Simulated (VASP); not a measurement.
# TiZn3 (Pm-3m) in VASP: further runs

TiZn3 is run at these levels: r2SCAN; tasks: single point.

Everything below comes from runs of VASP 6.6.1. Logs are shortened: lines on timing, memory, paths and dates and some standing lists are left out, and cuts for length are marked.

**1. The cell of the first run**

Symmetry: Pm-3m, No. 221, cubic system. The conventional cell has a = 3.839 Å, b = 3.839 Å, c = 3.839 Å, α = 90.00°, β = 90.00°, γ = 90.00°. Within 3.6 Å of Ti (site symmetry m-3m) lie 12 Zn at 2.71 Å. Zn (site symmetry 4/mmm) has 4 Ti at 2.71 Å and 8 Zn at 2.71 Å within 3.6 Å.

**2. Single point, r2SCAN (14.15 Å³/atom)**

Input file POSCAR:

```
TiZn3
1.0
    3.8394224395      0.0000000000      0.0000000000
    0.0000000000      3.8394224395      0.0000000000
    0.0000000000      0.0000000000      3.8394224395
Ti Zn
1 3
Direct
    0.0000000000      0.0000000000      0.0000000000
    0.0000000000      0.5000000000      0.5000000000
    0.5000000000      0.0000000000      0.5000000000
    0.5000000000      0.5000000000      0.0000000000
```

Input file INCAR.step1:

```
SYSTEM = TiZn3
PREC     = Accurate       ! precision mode
ENCUT    = 520            ! plane-wave cutoff, eV
ISMEAR   = 0              ! smearing method
SIGMA    = 0.1            ! smearing width, eV
LREAL    = .FALSE.        ! projectors in reciprocal space
LASPH    = .TRUE.         ! aspherical terms in the spheres
NELM     = 100            ! most SCF steps
NBANDS   = 32             ! bands
GGA      = PE             ! functional
ALGO     = Normal         ! electronic algorithm
EDIFF    = 1E-4           ! SCF threshold, eV
LWAVE    = .TRUE.         ! write WAVECAR
LCHARG   = .FALSE.        ! write CHGCAR
```

Input file INCAR.step2:

```
SYSTEM = TiZn3
PREC     = Accurate       ! precision mode
ENCUT    = 520            ! plane-wave cutoff, eV
EDIFF    = 1E-6           ! SCF threshold, eV
ISMEAR   = 0              ! smearing method
SIGMA    = 0.1            ! smearing width, eV
LREAL    = .FALSE.        ! projectors in reciprocal space
LASPH    = .TRUE.         ! aspherical terms in the spheres
NELM     = 100            ! most SCF steps
ALGO     = Normal         ! electronic algorithm
ISIF     = 2              ! what is computed and relaxed
LWAVE    = .FALSE.        ! write WAVECAR
LCHARG   = .TRUE.         ! write CHGCAR
METAGGA  = R2SCAN         ! meta-GGA
LMIXTAU  = .TRUE.       
LELF     = .TRUE.         ! ELF
LVHAR    = .TRUE.       
NBANDS   = 32             ! bands
ISTART   = 1
```

Input file KPOINTS:

```
Automatic mesh
0
G
  10 10 10
  0 0 0
```

Potentials or basis: VASP PAW PBE potentials, release 64 (Ti_sv, Zn).

Run with:

```sh
> cat potpaw_PBE.64/Ti_sv/POTCAR potpaw_PBE.64/Zn/POTCAR > POTCAR
> cp INCAR.step1 INCAR
> mpirun -np 1 vasp_std > vasp.out
> cp INCAR.step2 INCAR
> mpirun -np 1 vasp_std > vasp.out
```

OUTCAR:

```text
SYSTEM = TiZn3
   PREC = Accurate
   ENCUT = 520
   EDIFF = 1E-6
   ISMEAR = 0
   LREAL = .FALSE.
   LASPH = .TRUE.
   NELM = 100
   ISIF = 2
   METAGGA = R2SCAN
   ISTART = 1

 ion  position               nearest neighbor table
   1  0.000  0.000  0.000-   2 2.71   3 2.71   4 2.71   2 2.71   3 2.71   2 2.71   4 2.71   2 2.71
                             3 2.71   4 2.71   3 2.71   4 2.71
   2  0.000  0.500  0.500-   1 2.71   3 2.71   4 2.71   1 2.71   4 2.71   1 2.71   3 2.71   1 2.71
                             3 2.71   4 2.71   4 2.71   3 2.71
   3  0.500  0.000  0.500-   1 2.71   2 2.71   4 2.71   1 2.71   4 2.71   2 2.71   4 2.71   4 2.71
                             1 2.71   2 2.71   1 2.71   2 2.71
   4  0.500  0.500  0.000-   1 2.71   2 2.71   3 2.71   2 2.71   3 2.71   1 2.71   3 2.71   3 2.71
                             1 2.71   2 2.71   2 2.71   1 2.71

  LATTYP: Found a simple cubic cell.
 ALAT       =     3.8394224395

  Lattice vectors:

 A1 = (   3.8394224395,   0.0000000000,   0.0000000000)
 A2 = (   0.0000000000,   3.8394224395,   0.0000000000)
 A3 = (   0.0000000000,   0.0000000000,   3.8394224395)

Analysis of symmetry for initial positions (statically):
=====================================================================
 Subroutine PRICEL returns:
 Original cell was already a primitive cell.

 Routine SETGRP: Setting up the symmetry group for a
 simple cubic supercell.

 Subroutine GETGRP returns: Found 48 space group operations
 (whereof 48 operations were pure point group operations)
 out of a pool of 48 trial point group operations.

The static configuration has the point symmetry O_h .

Analysis of symmetry for dynamics (positions and initial velocities):
=====================================================================
 Subroutine PRICEL returns:
 Original cell was already a primitive cell.

 Routine SETGRP: Setting up the symmetry group for a
 simple cubic supercell.

 Subroutine GETGRP returns: Found 48 space group operations
 (whereof 48 operations were pure point group operations)
 out of a pool of 48 trial point group operations.

The dynamic configuration has the point symmetry O_h .

 Subroutine INISYM returns: Found 48 space group operations
 (whereof 48 operations are pure point group operations),
 and found     1 'primitive' translations

----------------------------------------------------------------------------------------

                                     Primitive cell

  volume of cell :      56.5976

  direct lattice vectors                    reciprocal lattice vectors
     3.839422439  0.000000000  0.000000000     0.260455841  0.000000000  0.000000000
     0.000000000  3.839422439  0.000000000     0.000000000  0.260455841  0.000000000
     0.000000000  0.000000000  3.839422439     0.000000000  0.000000000  0.260455841

  length of vectors
     3.839422439  3.839422439  3.839422439     0.260455841  0.260455841  0.260455841

  position of ions in fractional coordinates (direct lattice)
     0.000000000  0.000000000  0.000000000
     0.000000000  0.500000000  0.500000000
     0.500000000  0.000000000  0.500000000
     0.500000000  0.500000000  0.000000000

  ion indices of the primitive-cell ions
   primitive index   ion index
                 1           1
                 2           2
                 3           3
                 4           4

----------------------------------------------------------------------------------------

 KPOINTS: Automatic mesh

Automatic generation of k-mesh.
 Grid dimensions read from file:
 generate k-points for:   10   10   10

 Generating k-lattice:

  Cartesian coordinates                     Fractional coordinates (reciprocal lattice)
     0.026045584  0.000000000  0.000000000     0.100000000  0.000000000  0.000000000
     0.000000000  0.026045584  0.000000000     0.000000000  0.100000000  0.000000000
     0.000000000  0.000000000  0.026045584     0.000000000  0.000000000  0.100000000

  Length of vectors
     0.026045584  0.026045584  0.026045584

  Shift w.r.t. Gamma in fractional coordinates (k-lattice)
     0.000000000  0.000000000  0.000000000

 Subroutine IBZKPT returns following result:
 ===========================================

 Found     56 irreducible k-points:

 Following reciprocal coordinates:
            Coordinates               Weight
  0.000000  0.000000  0.000000      1.000000
  0.100000  0.000000  0.000000      6.000000
  0.200000  0.000000  0.000000      6.000000
  0.300000  0.000000  0.000000      6.000000
  0.400000  0.000000  0.000000      6.000000
  0.500000  0.000000  0.000000      3.000000
[... 16 lines left out ...]
  0.200000  0.100000  0.100000     24.000000
  0.300000  0.100000  0.100000     24.000000
 [... further k-points ...]
   k-points           NKPTS =     56   k-points in BZ     NKDIM =     56   number of bands    NBANDS=     32
   number of dos      NEDOS =    301   number of ions     NIONS =      4
[... 36 lines left out ...]
     AMIX_MAG =   1.60;   BMIX_MAG =  1.00
  volume/ion in A,a.u.               =      14.15        95.48
  Fermi-wavevector in a.u.,A,eV,Ry     =   1.549611  2.928340 32.671590  2.401294
  Thomas-Fermi vector in A             =   2.654393
   LORBIT       =      0    0 simple, 1 ext, 2 COOP (PROOUT), +10 PAW based schemes
   METAGGA = R2SCAN    functional components
   LHFCALC =     F    Hartree Fock is set to
   AEXX    =    0.0000 exact exchange contribution
   IVDW    =     0    specifies the selected vdW correction
   LEPSILON=     F    determine dielectric tensor
   LRPA    =     F    only Hartree local field effects (RPA)
 non-spin polarized calculation
 Gauss-broadening in eV      SIGMA  =   0.10
  energy-cutoff  :      520.00
  volume of cell :       56.60
 maximum number of plane-waves:      1568
 NGX is ok and might be reduce to    30
   NGX = 15   NGY = 15   NGZ = 15

 number of electron      47.9999959 magnetization

 Free energy of the ion-electron system (eV)
  ---------------------------------------------------
  ext. energy  EPLUGINS =         0.00000000
  ---------------------------------------------------
  free energy    TOTEN  =       -40.51274031 eV

  energy without entropy =      -40.49442848  energy(sigma->0) =      -40.50358440

 E-fermi :   4.7503     XC(G=0): -13.2189

 val. band max:        4.7478606799   @ k =   0.3000   0.1000   0.1000
 cond. band min:       4.7728514937   @ k =   0.5000   0.3000   0.0000
 fundamental gap:      0.0249908138
 Fermi energy:         4.7502640946

 k-point     1 :       0.0000    0.0000    0.0000
  band No.  band energies     occupation
      1     -54.2660      2.00000
      2     -29.4960      2.00000
      3     -29.4960      2.00000
      4     -29.4960      2.00000
      5      -5.3100      2.00000
      6      -3.3735      2.00000
[... 24 lines left out ...]
     31      11.0827      0.00000
     32      14.1818      0.00000

 k-point     2 :       0.1000    0.0000    0.0000
  band No.  band energies     occupation
      1     -54.2659      2.00000
      2     -29.4988      2.00000
      3     -29.4959      2.00000
      4     -29.4959      2.00000
      5      -5.1967      2.00000
      6      -3.3472      2.00000
[... 24 lines left out ...]
     31      11.7242      0.00000
     32      14.0392      0.00000

 k-point     3 :       0.2000    0.0000    0.0000
  band No.  band energies     occupation
      1     -54.2656      2.00000
      2     -29.5062      2.00000
      3     -29.4956      2.00000
      4     -29.4956      2.00000
      5      -4.8643      2.00000
      6      -3.2733      2.00000
[... 24 lines left out ...]
     31      13.3846      0.00000
     32      13.5132      0.00000

 k-point     4 :       0.3000    0.0000    0.0000
  band No.  band energies     occupation
      1     -54.2651      2.00000
      2     -29.5153      2.00000
      3     -29.4954      2.00000
      4     -29.4954      2.00000
      5      -4.3439      2.00000
      6      -3.1697      2.00000
[... 654 lines left out ...]
     31      12.0796      0.00000
     32      13.4774      0.00000

 k-point    23 :       0.2000    0.1000    0.1000
  band No.  band energies     occupation
      1     -54.2653      2.00000
      2     -29.5058      2.00000
      3     -29.4985      2.00000
      4     -29.4980      2.00000
      5      -4.6522      2.00000
      6      -3.2242      2.00000
[... 24 lines left out ...]
     31      12.4083      0.00000
     32      12.8141      0.00000

 k-point    24 :       0.3000    0.1000    0.1000
  band No.  band energies     occupation
      1     -54.2649      2.00000
      2     -29.5147      2.00000
      3     -29.4981      2.00000
      4     -29.4976      2.00000
      5      -4.1535      2.00000
      6      -3.1228      2.00000
[... 24 lines left out ...]
     31      12.1857      0.00000
     32      12.2569      0.00000

 [... further k-points ...]

------------------------ aborting loop because EDIFF is reached ----------------------------------------

  FORCE on cell =-STRESS in cart. coord.  units (eV):
  Direction    XX          YY          ZZ          XY          YZ          ZX
  --------------------------------------------------------------------------------------
  -------------------------------------------------------------------------------------
  Total        1.5026927      1.5026927      1.5026927     -0.0000000      0.0000000     -0.0000000
  in kB       42.5385872     42.5385872     42.5385872     -0.0000000      0.0000000     -0.0000000
  external PRESSURE =      42.5385872 kB  Pullay stress =       0.0000000 kB

 VOLUME and BASIS-vectors are now :
 -----------------------------------------------------------------------------
  energy-cutoff  :      520.00
  volume of cell :       56.60
      direct lattice vectors                 reciprocal lattice vectors
     3.839422439  0.000000000  0.000000000     0.260455841  0.000000000  0.000000000
     0.000000000  3.839422439  0.000000000     0.000000000  0.260455841  0.000000000
     0.000000000  0.000000000  3.839422439     0.000000000  0.000000000  0.260455841

 POSITION                                       TOTAL-FORCE (eV/Angst)
 -----------------------------------------------------------------------------------
      0.00000      0.00000      0.00000         0.000000      0.000000      0.000000
      0.00000      1.91971      1.91971         0.000000      0.000000      0.000000
      1.91971      0.00000      1.91971         0.000000      0.000000      0.000000
      1.91971      1.91971      0.00000         0.000000      0.000000      0.000000
 -----------------------------------------------------------------------------------
    total drift:                                0.000000      0.000000     -0.000000

  FREE ENERGIE OF THE ION-ELECTRON SYSTEM (eV)
  ---------------------------------------------------
  free  energy   TOTEN  =       -40.5127403058 eV

  energy  without entropy=      -40.4944284850  energy(sigma->0) =      -40.50358440
```

Run time: 2.6 min. Hardware: 1 thread of Intel Xeon 6975P-C (Granite Rapids), shared host; peak memory 0.23 GiB.

What came out:

- Free energy: -40.5127 eV
- Pressure: 4.3 GPa
- Band gap on the k mesh: zero (bands 24 and 25 overlap by 2.45 eV)

Levels at points of the mesh, in eV from the Fermi level:
```
           k point  band 22  band 23  band 24  band 25  band 26  band 27
(0.00, 0.00, 0.00)    -0.68     0.18     0.18     0.18     1.75     1.75
(0.50, 0.00, 0.00)    -0.45    -0.45    -0.39     1.74     1.94     4.32
(0.50, 0.50, 0.00)    -3.78    -3.39     0.29     0.29     2.00     2.50
(0.50, 0.50, 0.50)    -2.44    -2.44    -1.69    -1.69    -1.69     2.23
```

Caveat: the cell stands under pressure; the PAW data sets were made with another functional, which shifts forces and pressure a little.

**3. Single point, r2SCAN (15.02 Å³/atom)**

This run uses another cell than the first one, of 15.02 Å³/atom.

Input file POSCAR:

```
TiZn3
1.0
    3.9170074324      0.0000000000      0.0000000000
    0.0000000000      3.9170074324      0.0000000000
    0.0000000000      0.0000000000      3.9170074324
Ti Zn
1 3
Direct
    0.0000000000      0.0000000000      0.0000000000
    0.0000000000      0.5000000000      0.5000000000
    0.5000000000      0.0000000000      0.5000000000
    0.5000000000      0.5000000000      0.0000000000
```

Input file INCAR.step1:

```
PREC = Accurate ; ENCUT = 520
ISMEAR = 0 ; SIGMA = 0.1
LREAL = False ; LASPH = True
NELM = 60 ; NBANDS = 32
GGA = PE ; ALGO = Normal
EDIFF = 1E-4 ; LWAVE = True
LCHARG = False
```

Input file INCAR.step2:

```
PREC = Accurate ; ENCUT = 520
EDIFF = 1E-6 ; ISMEAR = 0
SIGMA = 0.1 ; LREAL = False
LASPH = True ; NELM = 60
ALGO = Normal ; ISIF = 2
LWAVE = False ; LCHARG = False
METAGGA = R2SCAN ; LMIXTAU = True
NBANDS = 32 ; ISTART = 1
```

Input file KPOINTS:

```
Automatic mesh
0
Gamma
  10 10 10
```

Potentials or basis: VASP PAW PBE potentials, release 64 (Ti_sv, Zn).

Run with:

```sh
> cat potpaw_PBE.64/Ti_sv/POTCAR potpaw_PBE.64/Zn/POTCAR > POTCAR
> cp INCAR.step1 INCAR
> mpirun -np 1 vasp_std > vasp.out
> cp INCAR.step2 INCAR
> mpirun -np 1 vasp_std > vasp.out
```

It took 2.6 min on 1 thread of Intel Xeon 6975P-C (Granite Rapids), shared host; peak memory 0.23 GiB.

The run converged. Its results:

| Item | Value |
| --- | --- |
| Free energy | -40.5233 eV |
| Pressure | -2.7 GPa |
| Band gap on the k mesh | zero (bands 24 and 25 overlap by 2.34 eV) |

Levels at points of the mesh, in eV from the Fermi level:
| k point | band 20 | band 21 | band 22 | band 23 | band 24 | band 25 | band 26 | band 27 | band 28 | band 29 |
| --- | --- | --- | --- | --- | --- | --- | --- | --- | --- | --- |
| (0.00, 0.00, 0.00) | -6.54 | -0.71 | -0.71 | 0.19 | 0.19 | 0.19 | 1.61 | 1.61 | 1.61 | 5.77 |
| (0.50, 0.00, 0.00) | -6.54 | -6.36 | -0.41 | -0.41 | -0.36 | 1.60 | 1.81 | 3.91 | 4.32 | 4.32 |
| (0.50, 0.50, 0.00) | -5.48 | -3.77 | -3.77 | -3.25 | 0.27 | 0.27 | 1.87 | 2.30 | 2.48 | 5.76 |
| (0.50, 0.50, 0.50) | -2.46 | -2.46 | -2.46 | -2.46 | -1.63 | -1.63 | -1.63 | 2.07 | 2.07 | 4.11 |

Caveat: the PAW data sets were made with another functional, which shifts forces and pressure a little.

**4. Single point, r2SCAN**

This run uses another cell than the first one, of 12.48 Å³/atom.

Input file POSCAR:

```
TiZn3
1.0
    3.6817380936      0.0000000000      0.0000000000
    0.0000000000      3.6817380936      0.0000000000
    0.0000000000      0.0000000000      3.6817380936
Ti Zn
1 3
Direct
    0.0000000000      0.0000000000      0.0000000000
    0.0000000000      0.5000000000      0.5000000000
    0.5000000000      0.0000000000      0.5000000000
    0.5000000000      0.5000000000      0.0000000000
```

Input file INCAR.step1:

```
PREC     = Accurate       # precision mode
ENCUT    = 520            # plane-wave cutoff, eV
ISMEAR   = 0              # smearing method
SIGMA    = 0.1            # smearing width, eV
LREAL    = False          # projectors in reciprocal space
LASPH    = True           # aspherical terms in the spheres
NELM     = 80             # most SCF steps
NBANDS   = 32             # bands
GGA      = PE             # functional
ALGO     = Normal         # electronic algorithm
EDIFF    = 1E-4           # SCF threshold, eV
LWAVE    = True           # write WAVECAR
LCHARG   = False          # write CHGCAR
```

Input file INCAR.step2:

```
PREC     = Accurate       # precision mode
ENCUT    = 520            # plane-wave cutoff, eV
EDIFF    = 1E-6           # SCF threshold, eV
ISMEAR   = 0              # smearing method
SIGMA    = 0.1            # smearing width, eV
LREAL    = False          # projectors in reciprocal space
LASPH    = True           # aspherical terms in the spheres
NELM     = 80             # most SCF steps
ALGO     = Normal         # electronic algorithm
ISIF     = 2              # what is computed and relaxed
LWAVE    = False          # write WAVECAR
LCHARG   = True           # write CHGCAR
METAGGA  = R2SCAN         # meta-GGA
LMIXTAU  = True         
LELF     = True           # ELF
LVHAR    = True         
NBANDS   = 32             # bands
ISTART   = 1
```

Input file KPOINTS:

```
regular mesh
0
Gamma
  12 12 12
```

Run with:

```sh
> cat potpaw_PBE.64/Ti_sv/POTCAR potpaw_PBE.64/Zn/POTCAR > POTCAR
> cp INCAR.step1 INCAR
> mpirun -np 1 vasp_std > vasp.out
> cp INCAR.step2 INCAR
> mpirun -np 1 vasp_std > vasp.out
```

It took 7.3 min on 1 thread of AMD EPYC 7R43 (Zen 3), shared host; peak memory 0.21 GiB.

Results (log left out):

| Property | Result |
| --- | --- |
| Free energy | -39.9321 eV |
| Pressure | 26.0 GPa |
| Band gap on the k mesh | zero (bands 24 and 25 overlap by 2.59 eV) |

Levels at points of the mesh, in eV from the Fermi level:
```
           k point  band 21  band 22  band 23  band 24  band 25  band 26  band 27  band 28
(0.00, 0.00, 0.00)    -0.62    -0.62     0.16     0.16     0.16     2.05     2.05     2.05
(0.50, 0.00, 0.00)    -6.66    -0.56    -0.56    -0.48     2.02     2.22     5.13     5.13
(0.50, 0.50, 0.00)    -3.78    -3.78    -3.72     0.30     0.30     2.28     2.96     2.99
(0.50, 0.50, 0.50)    -2.40    -2.40    -2.40    -1.82    -1.82    -1.82     2.57     2.57
```

Caveat: the cell stands under pressure; the PAW data sets were made with another functional, which shifts forces and pressure a little.

**5. The runs side by side**

| cell | k mesh | gap on the mesh (eV) | pressure (GPa) |
| --- | --- | --- | --- |
| a = 3.839 Å, 4 atoms | 10 × 10 × 10 | none | 4.3 |
| a = 3.917 Å, 4 atoms | 10 × 10 × 10 | none | -2.7 |
| a = 3.682 Å, 4 atoms | 12 × 12 × 12 | none | 26.0 |

Alike in all rows: task single point; level r2SCAN; potentials or basis VASP PAW PBE potentials, release 64 (Ti_sv, Zn); no spin polarisation; cutoff (eV) 520; smearing gaussian 0.1 eV.

Caveats: the PAW data sets were made with another functional, which shifts forces and pressure a little; the cell stands under pressure (at least some runs).

Total energies depend on the potentials used, so only differences within one code and one set of settings carry meaning.
